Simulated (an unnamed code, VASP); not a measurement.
# AlP: VASP beside the unnamed code

One calculation is typed for both programs; each brings its own data sets. How far apart do they land? The structure shown is the end of the unnamed-code relaxation below.

Method: plane waves, with VASP 6.6.1 beside it; LDA, in the unnamed code.

## 1. The starting structure

The structure is tetragonal, space group I-4m2 (No. 119). Conventional cell: a = 3.856 Å, b = 3.856 Å, c = 5.380 Å, α = 90.00°, β = 90.00°, γ = 90.00°. Nearest to Al lie 4 P at 2.35 Å. Nearest to P lie 4 Al at 2.35 Å. Farther neighbours are not listed.

Coordinates:

```cif
data_structure
_symmetry_space_group_name_H-M 'P 1'
_symmetry_Int_Tables_number 1
_cell_length_a 3.8298
_cell_length_b 3.8298
_cell_length_c 3.8555
_cell_angle_alpha 59.778
_cell_angle_beta 59.778
_cell_angle_gamma 60.445
_cell_volume 39.98
loop_
_atom_site_label
_atom_site_type_symbol
_atom_site_fract_x
_atom_site_fract_y
_atom_site_fract_z
_atom_site_occupancy
Al1 Al 0.00000 0.00000 0.00000 1
P2 P 0.75000 0.75000 0.75000 1
```

## 2. The unnamed code: relaxation, LDA

The unnamed code runs on its PAW soft_1 files.

This run makes the geometry at which the two programs are then compared.

File input.yaml:

```yaml
crystal:
  lattice:
    - [0.0, 2.7169490149, 2.6897795248]
    - [2.7169490149, 0.0, 2.6897795248]
    - [2.7169490149, 2.7169490149, 0.0]
  atoms:
    - { symbol: Al, position: [0.0, 0.0, 0.0] }
    - { symbol: P, position: [0.75, 0.75, 0.75] }
  conventional_axes: [[-1, 1, 1], [1, -1, 1], [1, 1, -1]]
kpoints:
  mp_grid: { grid: [12, 12, 12] }
hamiltonian:
  xc: lda
  pseudopotentials: { kind: paw, paw: { folder: soft_1 }, xc_functional: pbe }
scf:
  occupations: { method: gaussian, width: 0.02 }
output:
  forces: true
  stress: true
  eigenvalues: true
relax:
  adjacent_minimum: "off"
  f_tol: 0.001
  max_steps: 60
  cell: { stress_tol: 0.01, fix: [c, angles] }
```

Run with:

```bash
> dft run input.yaml --threads 4 --pin off --max-ram 10240MiB --backend cpu --events-out ev --progress --plain --runs-dir out
```

Numbers of over 12 decimals in the logs are rounded to 6 here.

The log of the run:

```text
Engine: dft, aarch64-unknown-linux-gnu
Pseudopotentials: kind: paw
Pseudopotential: Al, paw, valence charge 3, recommended cutoff 420 eV (normal), soft_1/Al.paw
Pseudopotential: P, paw, valence charge 5, recommended cutoff 420 eV (normal), soft_1/P.paw
Functional definition: SPW92
  exchange = slater_x
  correlation = pw_c
Crystal: 2 atoms, lattice volume = 39.711 Å³
Basis set: ecut = 420 eV, 749 PW (Γ)
Bands: 8, of which v1, the nominal top of the filled ones, is band 4 counted from 1 (3 counted from 0)
Symmetry: 8 space group operations
Space group: I-4m2 (ITA 119), of the structure as read, at distance tolerance 3.4e-5 Å
k-points: 163 of 1728 (time reversal used)
Non-local potential: Al, projectors of the file, l = 0: 2, l = 1: 2, l = 2: 1
Non-local potential: P, projectors of the file, l = 0: 2, l = 1: 2, l = 2: 1
PAW form: soft (Blöchl's): semilocal exchange-correlation on the pseudo side does not see the compensation charge
PAW frozen core: Al, regenerated for the run's functional, and the local potential with it (the file was generated under x = pbe(κ = 0.804, μ = 0.219515), c = pbe(β = 0.066725))
PAW frozen core: P, regenerated for the run's functional, and the local potential with it (the file was generated under x = pbe(κ = 0.804, μ = 0.219515), c = pbe(β = 0.066725))
PAW one-centre angular grid: Al, 110 points (default); XC on 64 Gauss nodes
PAW one-centre angular grid: P, 110 points (default); XC on 64 Gauss nodes
Initial density: superposition of atomic densities (chi_scale 0.1, normalization cell, long waves kept (reshape's long-wave potential 0.00 eV rms))
Initial wavefunctions: pseudopotential atomic-orbital guess
Functional: x = slater, c = lda
SCF iter   1: F=—  HF=-1240.431137 eV  |F-HF|=—  |Δ(HF+E_count)|=         —  Δρ=4.58e-2  dr2=1.08e0  ethr=3.10e-3  ⟨swp⟩=6.4  Hψ=13035  notcnv=0
preconditioner: auto → none  [insulator: Δε(μ)=2.055 eV  Ē_g=10.293 eV  σ=0.020 eV  W_gap=1.00  n_scr=8 (ndim 8)  ℏωp=16.7 eV  f_vac=0.000  D(μ)=0.00/eV (n_scr^D=0)  ε∞_Penn≈3.6]
SCF iter   2: F=—  HF=-1240.072274 eV  |F-HF|=—  |Δ(HF+E_count)|=   3.59e-1  Δρ=1.81e-2  dr2=9.10e-2  ethr=3.10e-3  ⟨swp⟩=3.4  Hψ=4265  notcnv=0
SCF iter   3: F=—  HF=-1240.043049 eV  |F-HF|=—  |Δ(HF+E_count)|=   2.92e-2  Δρ=5.93e-3  dr2=1.09e-2  ethr=1.14e-3  ⟨swp⟩=2.0  Hψ=1925  notcnv=0
SCF iter   4: F=—  HF=-1240.039627 eV  |F-HF|=—  |Δ(HF+E_count)|=   3.42e-3  Δρ=5.31e-4  dr2=1.13e-4  ethr=1.36e-4  ⟨swp⟩=3.0  Hψ=2171  notcnv=0
SCF iter   5: F=—  HF=-1240.039597 eV  |F-HF|=—  |Δ(HF+E_count)|=   3.03e-5  Δρ=4.67e-5  dr2=1.09e-6  ethr=1.41e-6  ⟨swp⟩=2.6  Hψ=1989  notcnv=0
SCF iter   6: F=—  HF=-1240.039597 eV  |F-HF|=—  |Δ(HF+E_count)|=   3.00e-7  Δρ=1.63e-5  dr2=7.55e-8  ethr=1.25e-9  ⟨swp⟩=7.9  Hψ=8734  notcnv=0
SCF iter   7: F=-1240.039597 eV  HF=-1240.039597 eV  |F-HF|=4.66e-10  |Δ(HF+E_count)|=   2.33e-8  Δρ=1.66e-6  dr2=9.75e-10  ethr=9.44e-10  ⟨swp⟩=3.0  Hψ=4916  notcnv=0
SCF 1 converged in 7 iterations: F = -1240.039597 eV  dr2 = 9.75e-10
  greatest PAW one-centre occupation: 0.771 electrons in one spin orbital (limit 2), on the P atom at site 1 (counted from 0), in its partial waves of l = 0
relax step   1: F+E_penalty+E_count = -1240.03959734 eV  Δ(F+E_penalty+E_count) = +0.000e0 eV  max|allowed force component| = 9.021e-17 eV/Å  Δτ_max = 0.0000 Å  P = +0.916 GPa  Ω = 39.711 Å³  fix = [c, alpha, beta, gamma]  reactions: c +1.329 GPa  (7 SCF iters, dr2 threshold 1.00e-7 eV, accepted)
[...]
relax step   2: F+E_penalty+E_count = -1240.04013445 eV  Δ(F+E_penalty+E_count) = -5.371e-4 eV  max|allowed force component| = 7.980e-17 eV/Å  Δτ_max = 0.0000 Å  P = +0.447 GPa  Ω = 39.910 Å³  energy of the carried Pulay correction = -2.120e-5 eV  fix = [c, alpha, beta, gamma]  reactions: c +0.963 GPa  (4 SCF iters, dr2 threshold 2.00e-7 eV, accepted)
[...]
relax step   3: F+E_penalty+E_count = -1240.04017012 eV  Δ(F+E_penalty+E_count) = -3.567e-5 eV  max|allowed force component| = 7.633e-17 eV/Å  Δτ_max = 0.0000 Å  P = +0.279 GPa  Ω = 39.983 Å³  energy of the carried Pulay correction = -2.891e-5 eV  fix = [c, alpha, beta, gamma]  reactions: c +0.833 GPa  (3 SCF iters, dr2 threshold 8.93e-8 eV, accepted)
[...]
relax step   4: F+E_penalty+E_count = -1240.04020118 eV  Δ(F+E_penalty+E_count) = -3.106e-5 eV  max|allowed force component| = 8.327e-17 eV/Å  Δτ_max = 0.0000 Å  P = +0.280 GPa  Ω = 39.983 Å³  fix = [c, alpha, beta, gamma]  reactions: c +0.833 GPa  stress off target by 3.92e-3 GPa on what of the cell is left free  SCF on the basis re-selected at this cell (its energy is not comparable with the rows above)  (5 SCF iters)
basis re-selected at this cell: Δ(F+E_penalty+E_count) = -3.106e-5 eV, ΔP = +0.001 GPa vs the last step (what re-selecting the basis moved, of the pressure what is left beyond the Pulay correction that the steps carried, after the strain that the cell walked since its last selection, with what the two solves' SCF thresholds leave and, on support functions, any second-order correction that the steps lacked; it is no m [...]
SCF converged after 5 iterations
Free energy (F): -1240.040201 eV
Harris-Foulkes:  -1240.040201 eV  (|F-HF|=2.27e-13)
Internal energy: -1240.040201 eV  (E = F + TS)
E sigma→0 (E₀):  -1240.040201 eV
Fermi energy:    5.727612 eV
--- Per-component energies (eV) ---
  E_band       = 4.172614
  E_kinetic    = 92.671459
  E_local      = -78.661527  (includes V_loc(G=0)·N_el)
  E_nonlocal   = 44.665543
  E_hartree    = 24.552820
  E_xc         = -110.087043
  E_vxc        = -91.369210  (∫ρ·V_xc dr)
  E_paw        = -974.671281  (= ΣΔE_a)
  E_vpaw       = -12.239286  (= ΣTr[D̂ρ^β])
  E_aug_tail   = -0.000004  (compensation charges beyond the density's cutoff)
  E_ewald      = -238.683236
  E_core_change = 0.173068  (= ΣΔE_core)
  E_smearing   = -0.000000  (= −TS)
  E_closure    = 0.000000  (closes the sum)
  Σ components = -1240.040201   (vs F -1240.040201, Δ=0.00e0)
--- Forces (eV/Å), atoms counted from 1 ---
  atom   1  Al    -0.00000000    -0.00000000     0.00000000
  atom   2  P      0.00000000     0.00000000    -0.00000000
  max |Σ_I F_I| component: 2.08e-17 eV/Å
--- Stress (GPa, compression-positive) ---
        0.003916       0.000000      -0.000000
        0.000000       0.003916       0.000000
       -0.000000       0.000000       0.833131
  P = ⅓ Tr σ = 0.2803 GPa (2.803 kbar)
--- Band table (eV; the first three rows and the last of 163) ---
  k-point 0: bands = ["-6.5843", "5.0027", "5.0027", "5.0653", "8.2753", "9.5131", "9.5289", "9.5289"]
  k-point 1: bands = ["-6.5053", "4.3745", "4.9275", "4.9765", "8.6221", "9.6442", "9.6687", "9.6903"]
  k-point 2: bands = ["-6.2737", "3.1102", "4.7441", "4.8073", "8.5835", "9.9569", "9.9666", "10.6435"]
  k-point 162: bands = ["-4.1271", "-0.3239", "2.8101", "2.8101", "6.3899", "7.2690", "16.0257", "16.0257"]
--- Relaxed structure (3 steps of the walk, 3 accepted, 1 SCFs on fresh bases) ---
  F+E_penalty+E_count = -1240.04020118 eV   max|allowed force component| = 8.327e-17 eV/Å   (the final SCF, on the basis selected at the relaxed cell)
  cell:  # Å, volume = 39.9834 Å³
    - [0, 2.726254, 2.6897795248]
    - [2.726254, 0, 2.6897795248]
    - [2.726254, 2.726254, 0]
  atoms:
    - { symbol: Al, position: [0, 0, 0] }
    - { symbol: P, position: [0.75, 0.75, 0.750000] }
```

Run time: 5.4 s. Hardware: 4 threads of Arm Neoverse V2, shared host; peak memory 0.39 GiB.

In the SCF lines HF is the Harris–Foulkes energy and dr2 the Hartree energy of the density residual, in eV; the loop may stop once dr2 is under the threshold and the program's other checks hold. Hψ counts applications of the Hamiltonian.

## 3. VASP: single point, LDA, pair 1

The same cell, functional (in two slightly different forms), mesh and smearing now go to VASP, with its own data sets.

Lines of VASP's logs that name or quote its potential files are left out.

File INCAR:

```
SYSTEM = AlP
PREC = Accurate
ENCUT = 500
EDIFF = 1E-06
NELM = 120
ISMEAR = 0
SIGMA = 0.02
LREAL = .FALSE.
ALGO = Normal
GGA = CA
NBANDS = 10
LORBIT = 11
LWAVE = .FALSE.
LCHARG = .FALSE.
ISIF = 2
LASPH = .TRUE.
GGA_COMPAT = .FALSE.
EFERMI = MIDGAP
KPAR = 2
```

File POSCAR:

```
AlP
1.0
    0.0000000000      2.7262544905      2.6897795248
    2.7262544905      0.0000000000      2.6897795248
    2.7262544905      2.7262544905      0.0000000000
Al P
1 1
Direct
    0.0000000000      0.0000000000      0.0000000000
    0.7500000000      0.7500000000      0.7500000000
```

File KPOINTS:

```
Automatic mesh
0
Gamma
12 12 12
0 0 0
```

Potentials, in the order of the species: Al and P (LDA family, release 64).

Run with:

```bash
> mpirun -np 2 vasp_std
```

The log of the run:

```text
[banner, memory and clock lines left out]
running    2 mpi-ranks, on    1 nodes
 distrk:  each k-point on    1 cores,    2 groups
 distr:  one band on    1 cores,    1 groups

 POSCAR found type information on POSCAR AlP
 POSCAR found :  2 types and       2 ions
 LDA part: xc-table for (Slater(with rela. corr.)+CA(PZ))
 , standard interpolation
 POSCAR, INCAR and KPOINTS ok, starting setup
 FFT: planning ... GRIDC
 FFT: planning ... GRID_SOFT
 FFT: planning ... GRID
 WAVECAR not read
 entering main loop
       N       E                     dE             d eps       ncg     rms          rms(c)
DAV:   1     0.104793436982E+02    0.10479E+02   -0.30568E+03  3300   0.591E+02
DAV:   2    -0.110380872387E+02   -0.21517E+02   -0.20379E+02  4374   0.906E+01
DAV:   3    -0.118453969636E+02   -0.80731E+00   -0.80635E+00  4198   0.180E+01
DAV:   4    -0.118508126201E+02   -0.54157E-02   -0.54151E-02  4036   0.175E+00
DAV:   5    -0.118508730474E+02   -0.60427E-04   -0.60427E-04  4072   0.172E-01    0.471E+00
DAV:   6    -0.114836259330E+02    0.36725E+00   -0.72922E-01  3648   0.337E+00    0.294E+00
DAV:   7    -0.114174651557E+02    0.66161E-01   -0.23372E-01  4100   0.204E+00    0.146E+00
DAV:   8    -0.114124170114E+02    0.50481E-02   -0.17869E-02  3514   0.662E-01    0.186E-01
DAV:   9    -0.114122535659E+02    0.16345E-03   -0.11849E-03  3584   0.186E-01    0.568E-02
DAV:  10    -0.114122665042E+02   -0.12938E-04   -0.41964E-05  3836   0.366E-02    0.177E-02
DAV:  11    -0.114122686164E+02   -0.21123E-05   -0.47166E-06  3794   0.125E-02    0.133E-02
DAV:  12    -0.114122683689E+02    0.24753E-06   -0.15063E-06  1924   0.539E-03
   1 F= -.11412268E+02 E0= -.11412268E+02  d E =0.000000E+00
```

OUTCAR, selected parts (step 3):

```text
ion  position               nearest neighbor table
   1  0.000  0.000  0.000-   2 2.35   2 2.35   2 2.35   2 2.35
   2  0.750  0.750  0.750-   1 2.35   1 2.35   1 2.35   1 2.35

  LATTYP: Found a body centered tetragonal cell.
 ALAT       =     3.8555060749
 C/A-ratio  =     1.3952925881

 Subroutine GETGRP returns: Found  8 space group operations
 (whereof  8 operations were pure point group operations)

The static configuration has the point symmetry D_2d.

 Found    163 irreducible k-points:

   k-points           NKPTS =    163   k-points in BZ     NKDIM =    163   number of bands    NBANDS=     10

   dimension x,y,z NGX =    28 NGY =   28 NGZ =   28
   dimension x,y,z NGXF=    56 NGYF=   56 NGZF=   56

   ENCUT  =  500.0 eV  36.75 Ry    6.06 a.u.   6.98  6.98  7.03*2*pi/ulx,y,z

   NELECT =       8.0000    total number of electrons

 k-points in reciprocal lattice and weights: Automatic mesh
   0.00000000  0.00000000  0.00000000       0.001
   0.08333333  0.00000000  0.00000000       0.005
   0.16666667 -0.00000000  0.00000000       0.005
   0.25000000 -0.00000000  0.00000000       0.005
   0.33333333 -0.00000000  0.00000000       0.005
   0.41666667  0.00000000  0.00000000       0.005
   0.50000000 -0.00000000  0.00000000       0.002
   0.08333333  0.08333333  0.00000000       0.001
   0.16666667  0.08333333  0.00000000       0.005
[...]
-0.33333333  0.16666667  0.50000000       0.002
  -0.25000000  0.25000000  0.50000000       0.001

 average (electrostatic) potential at core
       1 -73.0851       2 -83.5895

 E-fermi :   5.3144

 k-point     1 :       0.0000    0.0000    0.0000
  band No.  band energies     occupation
      1      -6.9939      2.00000
      2       4.5922      2.00000
      3       4.5922      2.00000
      4       4.6547      2.00000
      5       7.8808      0.00000
      6       9.1004      0.00000
      7       9.1163      0.00000
      8       9.1163      0.00000
      9      13.3225      0.00000
    ...

 k-point     2 :       0.0833    0.0000    0.0000
  band No.  band energies     occupation
      1      -6.9148      2.00000
      2       3.9644      2.00000
      3       4.5167      2.00000
      4       4.5656      2.00000
      5       8.2237      0.00000
      6       9.2329      0.00000
      7       9.2569      0.00000
      8       9.2800      0.00000
      9      13.0444      0.00000
    ...

 k-point     3 :       0.1667   -0.0000    0.0000
  band No.  band energies     occupation
      1      -6.6828      2.00000
      2       2.6997      2.00000
      3       4.3324      2.00000
      4       4.3956      2.00000
      5       8.1785      0.00000
      6       9.5467      0.00000
      7       9.5564      0.00000
      8      10.2397      0.00000
      9      12.6914      0.00000
    ...

  Total        0.0134778      0.0134778      0.2203006      0.0000000      0.0000000      0.0000000
  in kB        0.5400687      0.5400687      8.8276848      0.0000000      0.0000000      0.0000000
  external PRESSURE =       3.3026074 kB  Pullay stress =       0.0000000 kB

  energy-cutoff  :      500.00
  volume of cell :       39.98
      direct lattice vectors                 reciprocal lattice vectors
     0.000000000  2.726254491  2.689779525    -0.183401807  0.183401807  0.185888842
     2.726254491  0.000000000  2.689779525     0.183401807 -0.183401807  0.185888842
     2.726254491  2.726254491  0.000000000     0.183401807  0.183401807 -0.185888842

 POSITION                                       TOTAL-FORCE (eV/Angst)
 -----------------------------------------------------------------------------------
      0.00000      0.00000      0.00000         0.000000      0.000000      0.000000
      4.08938      4.08938      4.03467        -0.000000     -0.000000     -0.000000
 -----------------------------------------------------------------------------------
    total drift:                               -0.000000     -0.000000      0.000000

  FREE ENERGIE OF THE ION-ELECTRON SYSTEM (eV)
  ---------------------------------------------------
  free  energy   TOTEN  =       -11.4122683689 eV

  energy  without entropy=      -11.4122683689  energy(sigma->0) =      -11.41226837

 total charge
# of ion       s       p       d       tot
------------------------------------------
    1        0.405   0.400   0.000   0.805
    2        1.015   1.605   0.000   2.620
--------------------------------------------------
tot          1.419   2.005   0.000   3.425

[... 3 further parts left out ...]
```

The run ends at a pressure of 0.33 GPa.

## 4. Comparison

Known differences besides the potentials themselves: the two LDA forms differ slightly; the cutoff is 420 eV in the unnamed code and 500 eV in VASP; VASP's log shows a relativistic correction to its local exchange, the unnamed code's none; the unnamed code's pressure holds a Pulay correction, VASP's none. Total energies have different zeros and are not compared.

Both answers:

```csv
quantity,unnamed code,VASP,difference
pressure (GPa),0.28,0.33,-0.05
gap on the k mesh (eV),1.325,1.319,+0.005
```

A gap on the mesh is an upper bound, since the band edges may lie between its points.

## 5. The unnamed code: relaxation, LDA

This run makes the geometry at which the two programs are then compared. The cell compared in this pair holds 39.86 Å³, against 39.98 Å³ for the pair before.

The structure compared here is the end of the unnamed-code relaxation.

input.yaml: that of step 2 with these lines changed.

```diff
@@ -2,5 +2,5 @@
   lattice:
-    - [0.0, 2.7169490149, 2.6897795248]
-    - [2.7169490149, 0.0, 2.6897795248]
-    - [2.7169490149, 2.7169490149, 0.0]
+    - [0.0, 2.7262544905, 2.6626100347]
+    - [2.7262544905, 0.0, 2.6626100347]
+    - [2.7262544905, 2.7262544905, 0.0]
   atoms:
```

Run with:

```bash
> dft run input.yaml --threads 4 --pin off --max-ram 10240MiB --backend cpu --events-out ev --progress --plain --runs-dir out
```

The log of the run:

```text
[...]
Crystal: 2 atoms, lattice volume = 39.580 Å³
Basis set: ecut = 420 eV, 741 PW (Γ)
Bands: 8, of which v1, the nominal top of the filled ones, is band 4 counted from 1 (3 counted from 0)
Symmetry: 8 space group operations
[...]
k-points: 163 of 1728 (time reversal used)
[...]
P = ⅓ Tr σ = 0.5423 GPa (5.423 kbar)
--- Band table (eV; the first three rows and the last of 163) ---
[...]
--- Relaxed structure (3 steps of the walk, 3 accepted, 1 SCFs on fresh bases) ---
[...]
cell:  # Å, volume = 39.8597 Å³
    - [0, 2.735887, 2.6626100347]
    - [2.735887, 0, 2.6626100347]
    - [2.735887, 2.735887, 0]
  atoms:
    - { symbol: Al, position: [0, 0, 0] }
    - { symbol: P, position: [0.75, 0.75, 0.75] }
[key lines of the parts left out:]
SCF converged after 5 iterations
Free energy (F): -1240.037096 eV
Fermi energy:    5.753218 eV
```

Wall time 6.3 s (4 threads of Arm Neoverse V2, shared host); peak memory 0.39 GiB.

## 6. VASP: single point, LDA, pair 2

The same cell, functional (in two slightly different forms), mesh and smearing now go to VASP, with its own data sets.

INCAR is that of step 3.

File POSCAR:

```
AlP
1.0
    0.0000000000      2.7358871289      2.6626100347
    2.7358871289      0.0000000000      2.6626100347
    2.7358871289      2.7358871289      0.0000000000
Al P
1 1
Direct
    0.0000000000      0.0000000000      0.0000000000
    0.7500000000      0.7500000000      0.7500000000
```

KPOINTS is that of step 3.

Run with:

```bash
> mpirun -np 2 vasp_std
```

The log of the run:

```text
[... set-up lines as in an earlier step ...]
 entering main loop
       N       E                     dE             d eps       ncg     rms          rms(c)
DAV:   1     0.101255118356E+02    0.10126E+02   -0.30925E+03  3300   0.592E+02
DAV:   2    -0.110314614857E+02   -0.21157E+02   -0.20124E+02  4368   0.909E+01
DAV:   3    -0.118432583966E+02   -0.81180E+00   -0.81050E+00  4126   0.179E+01
DAV:   4    -0.118492246648E+02   -0.59663E-02   -0.59656E-02  4056   0.184E+00
[...]
DAV:  10    -0.114091072863E+02   -0.12501E-04   -0.42028E-05  3824   0.367E-02    0.179E-02
DAV:  11    -0.114091094356E+02   -0.21493E-05   -0.48478E-06  3846   0.127E-02    0.137E-02
DAV:  12    -0.114091091767E+02    0.25886E-06   -0.15489E-06  1904   0.547E-03
   1 F= -.11409109E+02 E0= -.11409109E+02  d E =0.000000E+00
```

Hardware: 2 MPI ranks of Intel Xeon Platinum 8259CL at 2.50GHz (Skylake/Cascade Lake), shared host.

(Continued in part 2 of 2.)

[Lines on the potential files, build, host, timing and source positions are cut from VASP's logs without a mark.]

[Logs are printed without paths, hosts, clocks, repeated set-up lines and the standing remarks that a program may print on its own settings, such as how far it seeks lower states.]

[Hosts, paths, dates, database ids (printed as entryN), source tags and the programs' standing remarks are cut or masked in the printed files.]

[VASP runs that did not converge can be left out without a line of their own.]
